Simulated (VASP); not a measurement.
# AlAs: input slips in a relaxation and what they do, part 2 of 2

Some relaxations of AlAs get a fault in the input on purpose. Which of them show, and how? The starting structure is a measured crystal structure from the Crystallography Open Database. The first relaxation on each setting starts from this cell expanded by 3 % in volume.

VASP 6.6.1.

Results so far: reference 22.93 Å³ an atom; too few electronic steps 22.93 Å³ an atom.

## (5) Relaxation with low precision and a small cutoff

Level of this step: PBEsol; plane waves and PAW (As, Al) (VASP).

A slip made on purpose: low precision and a small cutoff. Against step 2 the input has PREC = Low and ENCUT = 190 (also changed: NELM).

The input, INCAR:

```
SYSTEM = AlAs
PREC = Low
ENCUT = 190
EDIFF = 1E-06
NELM = 60
ISMEAR = 0
SIGMA = 0.03
LREAL = .FALSE.
ALGO = Normal
GGA = PS
NBANDS = 10
LORBIT = 11
LWAVE = .FALSE.
LCHARG = .FALSE.
KPAR = 8
IBRION = 2
NSW = 50
ISIF = 3
EDIFFG = -0.006
```

The input, POSCAR:

```
AlAs
1.0
    0.0000000000      2.8584255850      2.8584255850
    2.8584255850      0.0000000000      2.8584255850
    2.8584255850      2.8584255850      0.0000000000
As Al
1 1
Direct
    0.7500000000      0.7500000000      0.7500000000
    0.0000000000      0.0000000000      0.0000000000
```

The input, KPOINTS:

```
Automatic mesh
0
Gamma
6 6 6
0 0 0
```

Potentials, in the order of the species: As and Al (PBE family, release 64).

Launch:

```
mpirun -np 8 vasp_std
```

What it wrote:

```text
[... set-up lines as in an earlier step ...]
 entering main loop
       N       E                     dE             d eps       ncg     rms          rms(c)
DAV:   1     0.176740722461E+01    0.17674E+01   -0.17673E+03   336   0.258E+02
DAV:   2    -0.995909717680E+01   -0.11727E+02   -0.11444E+02   416   0.592E+01
DAV:   3    -0.102897865548E+02   -0.33069E+00   -0.33033E+00   410   0.987E+00
DAV:   4    -0.102910517951E+02   -0.12652E-02   -0.12652E-02   350   0.691E-01
[...]
DAV:  10    -0.100271031565E+02   -0.53771E-04   -0.61202E-05   382   0.440E-02    0.602E-03
DAV:  11    -0.100271053711E+02   -0.22146E-05   -0.55838E-06   370   0.113E-02    0.404E-03
DAV:  12    -0.100271053350E+02    0.36068E-07   -0.11293E-06   210   0.486E-03
   1 F= -.10027105E+02 E0= -.10027105E+02  d E =-.100271E+02
[...]
N       E                     dE             d eps       ncg     rms          rms(c)
DAV:   1    -0.100441160756E+02   -0.17011E-01   -0.32026E-01   338   0.256E+00    0.564E-01
[...]
DAV:   4    -0.100307841083E+02    0.14309E-03   -0.35534E-04   344   0.913E-02    0.636E-02
DAV:   5    -0.100307543860E+02    0.29722E-04   -0.39791E-05   362   0.296E-02    0.334E-02
DAV:   6    -0.100307544607E+02   -0.74749E-07   -0.20614E-06   342   0.796E-03
   2 F= -.10030754E+02 E0= -.10030754E+02  d E =-.364913E-02
 trial-energy change:   -0.003649  1 .order   -0.003430   -0.014803    0.007943
 step:   0.6637(harm=  0.6508)  dis= 0.00000  next Energy=   -10.032082 (dE=-0.498E-02)
[...]
N       E                     dE             d eps       ncg     rms          rms(c)
DAV:   1    -0.100336018242E+02   -0.28474E-02   -0.35679E-02   338   0.847E-01    0.187E-01
DAV:   2    -0.100323894388E+02    0.12124E-02   -0.23257E-03   344   0.210E-01    0.894E-02
DAV:   3    -0.100320985674E+02    0.29087E-03   -0.10457E-03   338   0.136E-01    0.340E-02
DAV:   4    -0.100320806835E+02    0.17884E-04   -0.40036E-05   340   0.305E-02    0.202E-02
DAV:   5    -0.100320769146E+02    0.37689E-05   -0.45233E-06   348   0.995E-03    0.108E-02
DAV:   6    -0.100320768242E+02    0.90319E-07   -0.19882E-07   164   0.257E-03
   3 F= -.10032077E+02 E0= -.10032077E+02  d E =-.497149E-02
[...]
reached required accuracy - stopping structural energy minimisation
```

Run time: 1 s. Hardware: 8 MPI ranks of Intel Xeon 6975P-C (Granite Rapids), shared host; peak memory 0.76 GiB.

OUTCAR, selected parts (step 5):

```text
  Total       -0.0003038     -0.0003038     -0.0003038      0.0000000      0.0000000     -0.0000000
  in kB       -0.0106496     -0.0106496     -0.0106496      0.0000000      0.0000000     -0.0000000
  external PRESSURE =      -0.0106496 kB  Pullay stress =       0.0000000 kB

 POSITION                                       TOTAL-FORCE (eV/Angst)
 -----------------------------------------------------------------------------------
      4.25659      4.25659      4.25659        -0.000000      0.000000      0.000000
      0.00000      0.00000      0.00000         0.000000     -0.000000     -0.000000
 -----------------------------------------------------------------------------------
    total drift:                                0.000211      0.000211      0.000223

  FREE ENERGIE OF THE ION-ELECTRON SYSTEM (eV)
  ---------------------------------------------------
  free  energy   TOTEN  =       -10.0320768242 eV

  energy  without entropy=      -10.0320768242  energy(sigma->0) =      -10.03207682

[... 2 parts as in an earlier step ...]

[... 2 further parts left out ...]
[key lines of the parts left out:]
E-fermi :   3.9279
```

With low precision and a small cutoff the cell ends at 22.851 Å³ an atom, -0.35 % from the reference.

## (6) Relaxation with a k mesh far too coarse

A slip made on purpose: a k mesh far too coarse. Against step 2 the input has a 2×2×2 mesh (also changed: NELM, NCORE and KPAR).

INCAR: that of step 5 with these lines changed.

```diff
@@ -1,4 +1,4 @@
 SYSTEM = AlAs
-PREC = Low
-ENCUT = 190
+PREC = Accurate
+ENCUT = 450
 EDIFF = 1E-06
@@ -14,3 +14,3 @@
 LCHARG = .FALSE.
-KPAR = 8
+NCORE = 8
 IBRION = 2
```

POSCAR is that of step 5.

The input, KPOINTS:

```
Automatic mesh
0
Gamma
2 2 2
0 0 0
```

Launch:

```
mpirun -np 8 vasp_std
```

What it wrote:

```text
[banner, memory and clock lines left out]
running    8 mpi-ranks, on    1 nodes
[...]
[... a notice as in an earlier step ...]

 [... a notice as in an earlier step ...]

 LDA part: xc-table for (Slater+PW92), standard interpolation
 POSCAR, INCAR and KPOINTS ok, starting setup
[...]
entering main loop
       N       E                     dE             d eps       ncg     rms          rms(c)
DAV:   1     0.133633188654E+02    0.13363E+02   -0.24340E+03    60   0.492E+02
DAV:   2    -0.796693846241E+01   -0.21330E+02   -0.19414E+02    88   0.890E+01
DAV:   3    -0.861336709228E+01   -0.64643E+00   -0.64611E+00    88   0.160E+01
DAV:   4    -0.861672415611E+01   -0.33571E-02   -0.33569E-02    76   0.124E+00
[...]
DAV:  11    -0.806652724469E+01   -0.54005E-04   -0.64720E-05    68   0.467E-02    0.741E-03
DAV:  12    -0.806652910165E+01   -0.18570E-05   -0.54606E-06    68   0.139E-02    0.266E-03
DAV:  13    -0.806652908789E+01    0.13769E-07   -0.74382E-08    64   0.191E-03
[...]
DAV:   7    -0.808602982223E+01   -0.20338E-05   -0.20707E-06    68   0.760E-03    0.319E-03
DAV:   8    -0.808603036184E+01   -0.53960E-06   -0.54289E-07    60   0.444E-03
   2 F= -.80860304E+01 E0= -.80860304E+01  d E =-.195013E-01
 trial-energy change:   -0.019501  1 .order   -0.021483   -0.079429    0.036462
 step:   0.6624(harm=  0.6854)  dis= 0.00000  next Energy=    -8.092261 (dE=-0.257E-01)
[...]
N       E                     dE             d eps       ncg     rms          rms(c)
DAV:   1    -0.809995698776E+01   -0.13927E-01   -0.18981E-01    64   0.202E+00    0.447E-01
DAV:   2    -0.809371747524E+01    0.62395E-02   -0.12269E-02    68   0.505E-01    0.200E-01
DAV:   3    -0.809222836876E+01    0.14891E-02   -0.44059E-03    64   0.283E-01    0.838E-02
DAV:   4    -0.809212845370E+01    0.99915E-04   -0.23448E-04    60   0.793E-02    0.492E-02
DAV:   5    -0.809211719253E+01    0.11261E-04   -0.29594E-05    66   0.281E-02    0.247E-02
DAV:   6    -0.809211923809E+01   -0.20456E-05   -0.20928E-06    60   0.818E-03    0.406E-03
DAV:   7    -0.809211940305E+01   -0.16496E-06   -0.23008E-07    58   0.257E-03
   3 F= -.80921194E+01 E0= -.80921194E+01  d E =-.255903E-01
[...]
reached required accuracy - stopping structural energy minimisation
```

It took 1.2 s on 8 MPI ranks; peak memory 0.79 GiB.

Parts of OUTCAR (step 6):

```text
  Total        0.0014333      0.0014333      0.0014333      0.0000000     -0.0000000      0.0000000
  in kB        0.0467733      0.0467733      0.0467733      0.0000000     -0.0000000      0.0000000
  external PRESSURE =       0.0467733 kB  Pullay stress =       0.0000000 kB

 POSITION                                       TOTAL-FORCE (eV/Angst)
 -----------------------------------------------------------------------------------
      4.35942      4.35942      4.35942         0.000000     -0.000000      0.000000
      0.00000      0.00000      0.00000        -0.000000      0.000000     -0.000000
 -----------------------------------------------------------------------------------
    total drift:                                0.000000      0.000000      0.000000

  FREE ENERGIE OF THE ION-ELECTRON SYSTEM (eV)
  ---------------------------------------------------
  free  energy   TOTEN  =        -8.0921194031 eV

  energy  without entropy=       -8.0921194031  energy(sigma->0) =       -8.09211940

[... 1 part as in an earlier step ...]

[... 3 further parts left out ...]
[key lines of the parts left out:]
E-fermi :   3.6808
```

With a k mesh far too coarse the cell ends at 24.548 Å³ an atom, +7.05 % from the reference; the bulk modulus is 64.6 GPa against 72.6 GPa.

## (7) Comparison

```
                                          run            ended  volume (Å³/atom)  change (%)  bulk modulus (GPa)  pressure left (GPa)  core minutes
                                    reference        converged            22.931           -                72.6                -0.01         0.587
a functional's name that the tag doesn't take  stopped by VASP                 -           -                   -                    -         0.747
                     too few electronic steps        converged            22.935        0.02                   -                -0.01          1.25
             low precision and a small cutoff        converged            22.851       -0.35                   -                  0.0         0.133
                      a k mesh far too coarse        converged            24.548        7.05                64.6                  0.0          0.16
```

Core minutes are wall time times ranks, summed over the relaxations behind a row (those for a bulk modulus apart), on shared hosts.

## (8) Results

| Quantity | Value |
| --- | --- |
| volume of the reference | 22.93 Å³/atom |
| volume against the reference, too few electronic steps | +0.02 % |
| volume against the reference, low precision and a small cutoff | -0.35 % |
| volume against the reference, a k mesh far too coarse | +7.05 % |
| run with a functional's name that the tag doesn't take | stopped by VASP |

VASP stopped by itself in the run with a functional's name that the tag doesn't take. Finished, but with signs in the output that stand out against the reference: too few electronic steps, with the volume changed by less than 0.1 % (signs: warnings that the electronic loop ran out of cycles, 11.3 GPa at the first ionic step (of the first relaxations, not shown; reference: -1.3 GPa) and an energy that rises by up to 0.4 eV an atom on the way); a k mesh far too coarse, with the volume changed by +7.0 % (signs: 3.6 GPa at the first ionic step (of the first relaxations, not shown; reference: -1.3 GPa)). Finished, and of the signs looked for here (warnings, stress, forces, entropy, moments, translations away from zero, imaginary modes) none stands out against the reference by the marks set here, though the cell is off: low precision and a small cutoff, with the volume changed by -0.3 %. The reference was restarted once and the runs with a slip weren't, so their cells may not have settled fully. Further runs on this material are not shown.

[Lines on the potential files, build, host, timing and source positions are cut from VASP's logs without a mark.]

[Logs are printed without paths, hosts, clocks, repeated set-up lines and the standing remarks that a program may print on its own settings, such as how far it seeks lower states.]

[Hosts, paths, dates, database ids (printed as entryN), source tags and the programs' standing remarks are cut or masked in the printed files.]
